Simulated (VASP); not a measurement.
# WS2I2 in VASP: single point with PBE

Aim: the single point of WS2I2 with PBE.

All numbers are computed with VASP 6.6.1; they aren't measurements. Logs are shortened: lines on timing, memory, paths and dates and some standing lists are left out, and cuts for length are marked.

## 1. The cell of the first run

The cell holds a slab with vacuum, 5 atoms: a = 4.618 Å, b = 4.621 Å, c = 20.530 Å, α = 90.00°, β = 90.00°, γ = 90.00°.

## 2. Single point, PBE

Contents of INCAR:

```
SYSTEM = WS2I2
ALGO = Normal ; EDIFF = 1E-6
ENCUT = 520 ; GGA = PE
ISIF = 2 ; ISMEAR = -1
LASPH = .True. ; LCHARG = .True.
LELF = .True. ; LREAL = .False.
LVHAR = .True. ; LWAVE = .False.
NBANDS = 28 ; NELM = 60
PREC = Accurate ; SIGMA = 0.05
```

Contents of KPOINTS:

```
k-points
0
Gamma
  6 6 1
  0 0 0
```

Contents of POSCAR:

```
WS2I2
1.0
    4.6184203033      0.0000000000      0.0000000000
    0.0000000000      4.6205645068      0.0000000000
    0.0000000000      0.0000000000     20.5300000000
W I S
1 2 2
Direct
    0.0000000000      0.0000000000      0.5000000000
    0.0000000000      0.0000000000      0.6345756345
    0.0000000000      0.0000000000      0.3654243655
    0.5000000000      0.0000000000      0.5000000000
    0.0000000000      0.5000000000      0.5000000000
```

Potentials or basis: VASP PAW PBE potentials, release 64 (W_sv, I, S).

The run is started by

```console
cat potpaw_PBE.64/W_sv/POTCAR potpaw_PBE.64/I/POTCAR potpaw_PBE.64/S/POTCAR > POTCAR
mpirun -np 1 vasp_std > vasp.out
```

OUTCAR:

```text
SYSTEM = WS2I2
   EDIFF = 1E-6
   ENCUT = 520
   GGA = PE
   ISIF = 2
   ISMEAR = -1
   LASPH = .True.
   LREAL = .False.
   NELM = 60
   PREC = Accurate

 ion  position               nearest neighbor table
   1  0.000  0.000  0.500-   4 2.31   4 2.31   5 2.31   5 2.31   2 2.76   3 2.76
   2  0.000  0.000  0.635-   1 2.76
   3  0.000  0.000  0.365-   1 2.76
   4  0.500  0.000  0.500-   1 2.31   1 2.31
   5  0.000  0.500  0.500-   1 2.31   1 2.31

  LATTYP: Found a simple orthorhombic cell.
 ALAT       =     4.6184203033
 B/A-ratio  =     1.0004642721
 C/A-ratio  =     4.4452428865

  Lattice vectors:

 A1 = (   4.6184203033,   0.0000000000,   0.0000000000)
 A2 = (   0.0000000000,   4.6205645068,   0.0000000000)
 A3 = (   0.0000000000,   0.0000000000,  20.5300000000)

Analysis of symmetry for initial positions (statically):
=====================================================================
 Subroutine PRICEL returns:
 Original cell was already a primitive cell.

 Routine SETGRP: Setting up the symmetry group for a
 simple orthorhombic supercell.

 Subroutine GETGRP returns: Found  8 space group operations
 (whereof  8 operations were pure point group operations)
 out of a pool of  8 trial point group operations.

The static configuration has the point symmetry D_2h.

Analysis of symmetry for dynamics (positions and initial velocities):
=====================================================================
 Subroutine PRICEL returns:
 Original cell was already a primitive cell.

 Routine SETGRP: Setting up the symmetry group for a
 simple orthorhombic supercell.

 Subroutine GETGRP returns: Found  8 space group operations
 (whereof  8 operations were pure point group operations)
 out of a pool of  8 trial point group operations.

The dynamic configuration has the point symmetry D_2h.

 Subroutine INISYM returns: Found  8 space group operations
 (whereof  8 operations are pure point group operations),
 and found     1 'primitive' translations

----------------------------------------------------------------------------------------

                                     Primitive cell

  volume of cell :     438.1042

  direct lattice vectors                    reciprocal lattice vectors
     4.618420303  0.000000000  0.000000000     0.216524252  0.000000000  0.000000000
     0.000000000  4.620564507  0.000000000     0.000000000  0.216423772  0.000000000
[... 75 lines left out ...]
   ICHARG =      2    charge: 1-file 2-atom 10-const
   ISPIN  =      1    spin polarized calculation?
   LNONCOLLINEAR =      F non collinear calculations
   LSORBIT =      F    spin-orbit coupling
   LASPH  =      T    aspherical Exc in radial PAW
   ENCUT  =  520.0 eV  38.22 Ry    6.18 a.u.   8.59  8.59 38.17*2*pi/ulx,y,z
   NELM   =     60;   NELMIN=  2; NELMDL= -5     # of ELM steps
   EDIFF  = 0.1E-05   stopping-criterion for ELM
   LREAL  =      F    real-space projection
[... 7 lines left out ...]
   TEBEG  =    0.0;   TEEND  =   0.0 temperature during run
   PSTRESS=    0.0 pullay stress
   NELECT =      40.0000    total number of electrons
   NUPDOWN=      -1.0000    fix difference up-down
   EMIN   =  10.00;   EMAX   =-10.00  energy-range for DOS
   EFERMI =   0.00;   METHOD = LEGACY
   ISMEAR =    -1;   SIGMA  =   0.05  broadening in eV -4-tet -1-fermi 0-gaus
   EFERMI_NEDOS =   21; number of points for ismear=-14 and -15
   IALGO  =     38    algorithm
   IMIX   =      4    mixing-type and parameters
     AMIX     =   0.40;   BMIX     =  1.00
     AMIX_MAG =   1.60;   BMIX_MAG =  1.00
  volume/ion in A,a.u.               =      87.62       591.29
  Fermi-wavevector in a.u.,A,eV,Ry     =   0.737172  1.393054  7.393719  0.543423
  Thomas-Fermi vector in A             =   1.830789
   LORBIT       =      0    0 simple, 1 ext, 2 COOP (PROOUT), +10 PAW based schemes
   GGA     = PE    functional components
   LHFCALC =     F    Hartree Fock is set to
   AEXX    =    0.0000 exact exchange contribution
   IVDW    =     0    specifies the selected vdW correction
   LEPSILON=     F    determine dielectric tensor
   LRPA    =     F    only Hartree local field effects (RPA)
 non-spin polarized calculation
  energy-cutoff  :      520.00
  volume of cell :      438.10
 maximum number of plane-waves:     11830
 NGX is ok and might be reduce to    36
   NGX = 17   NGY = 17   NGZ = 77

 number of electron      39.9999997 magnetization

 Free energy of the ion-electron system (eV)
  ---------------------------------------------------
  ext. energy  EPLUGINS =         0.00000000
  ---------------------------------------------------
  free energy    TOTEN  =       -24.62366716 eV

  energy without entropy =      -24.61207581  energy(sigma->0) =      -24.61787148

 E-fermi :  -2.5567     XC(G=0):  -3.6488

 val. band max:       -2.6441412024   @ k =   0.3333   0.5000   0.0000
 cond. band min:      -2.4496557285   @ k =   0.0000   0.1667   0.0000
 fundamental gap:      0.1944854739
 Fermi energy:        -2.5566991443

 k-point     1 :       0.0000    0.0000    0.0000
  band No.  band energies     occupation
      1     -77.8795      2.00000
      2     -42.0937      2.00000
      3     -42.0932      2.00000
      4     -41.9377      2.00000
      5     -16.4132      2.00000
      6     -15.1649      2.00000
[... 485 lines left out ...]
     27       4.0372      0.00000
     28       4.3113      0.00000

------------------------ aborting loop because EDIFF is reached ----------------------------------------

  FORCE on cell =-STRESS in cart. coord.  units (eV):
  Direction    XX          YY          ZZ          XY          YZ          ZX
  --------------------------------------------------------------------------------------
  -------------------------------------------------------------------------------------
  Total        0.0406193     -0.0170445     -0.0424282     -0.0000000      0.0000000      0.0000000
  in kB        0.1485477     -0.0623329     -0.1551630     -0.0000000      0.0000000      0.0000000
  external PRESSURE =      -0.0229827 kB  Pullay stress =       0.0000000 kB

 VOLUME and BASIS-vectors are now :
 -----------------------------------------------------------------------------
  energy-cutoff  :      520.00
  volume of cell :      438.10
      direct lattice vectors                 reciprocal lattice vectors
     4.618420303  0.000000000  0.000000000     0.216524252  0.000000000  0.000000000
     0.000000000  4.620564507  0.000000000     0.000000000  0.216423772  0.000000000
     0.000000000  0.000000000 20.530000000     0.000000000  0.000000000  0.048709206

 POSITION                                       TOTAL-FORCE (eV/Angst)
 -----------------------------------------------------------------------------------
      0.00000      0.00000     10.26500         0.000000      0.000000      0.000000
      0.00000      0.00000     13.02784        -0.000000      0.000000     -0.002896
      0.00000      0.00000      7.50216         0.000000      0.000000      0.002896
      2.30921      0.00000     10.26500         0.000000      0.000000      0.000000
      0.00000      2.31028     10.26500         0.000000      0.000000      0.000000
 -----------------------------------------------------------------------------------
    total drift:                                0.000000     -0.000000      0.000000

  FREE ENERGIE OF THE ION-ELECTRON SYSTEM (eV)
  ---------------------------------------------------
  free  energy   TOTEN  =       -24.6236671553 eV

  energy  without entropy=      -24.6120758067  energy(sigma->0) =      -24.61787148
```

OSZICAR:

```text
N       E                     dE             d eps       ncg     rms          rms(c)
DAV:   1     0.270910785918E+03    0.27091E+03   -0.17166E+04  1096   0.107E+03
DAV:   2     0.716950017120E+01   -0.26374E+03   -0.25680E+03  1324   0.205E+02
DAV:   3    -0.267685898252E+02   -0.33938E+02   -0.33775E+02  1184   0.738E+01
DAV:   4    -0.276491621531E+02   -0.88057E+00   -0.87807E+00  1272   0.139E+01
[... 15 lines left out ...]
DAV:  20    -0.246236476229E+02   -0.76213E-05   -0.13723E-07   756   0.139E-03    0.149E-03
DAV:  21    -0.246236629809E+02   -0.15358E-04   -0.52944E-07   784   0.218E-03    0.133E-03
DAV:  22    -0.246236655718E+02   -0.25909E-05   -0.82103E-08   712   0.916E-04    0.940E-04
DAV:  23    -0.246236667913E+02   -0.12195E-05   -0.44013E-08   640   0.738E-04    0.109E-04
DAV:  24    -0.246236671553E+02   -0.36396E-06   -0.13050E-08   612   0.312E-04
   1 F= -.24623667E+02 E0= -.24617871E+02  d E =-.115913E-01
```

It took 4.6 min on 1 thread of Intel Xeon Platinum 8259CL at 2.50GHz (Skylake/Cascade Lake), shared host; peak memory 0.59 GiB.

Results:

* Free energy: -24.6237 eV
* Band gap on the k mesh: zero (band 20 reaches -2.22 eV, above the bottom of band 21 at -3.19 eV)

Forces on the atoms (eV/Å):
```
W    0.000  0.000  0.000
I    0.000  0.000 -0.003
I    0.000  0.000  0.003
S    0.000  0.000  0.000
S    0.000  0.000  0.000
```

Levels at points of the mesh, in eV from the Fermi level:
```tsv
k point	band 17	band 18	band 19	band 20	band 21	band 22	band 23	band 24
(0.00, 0.00, 0.00)	-0.89	-0.89	-0.81	-0.63	-0.63	0.21	0.21	1.11
(0.50, 0.00, 0.00)	-1.62	-0.94	-0.92	-0.62	0.27	1.70	1.92	2.03
(0.00, 0.50, 0.00)	-1.61	-0.94	-0.92	-0.62	0.27	1.70	1.91	2.02
(0.50, 0.50, 0.00)	-1.62	-0.82	-0.82	0.34	2.05	2.06	2.21	3.30
```

Caveat: spin-orbit coupling is left out, which moves the levels of the heavy elements.
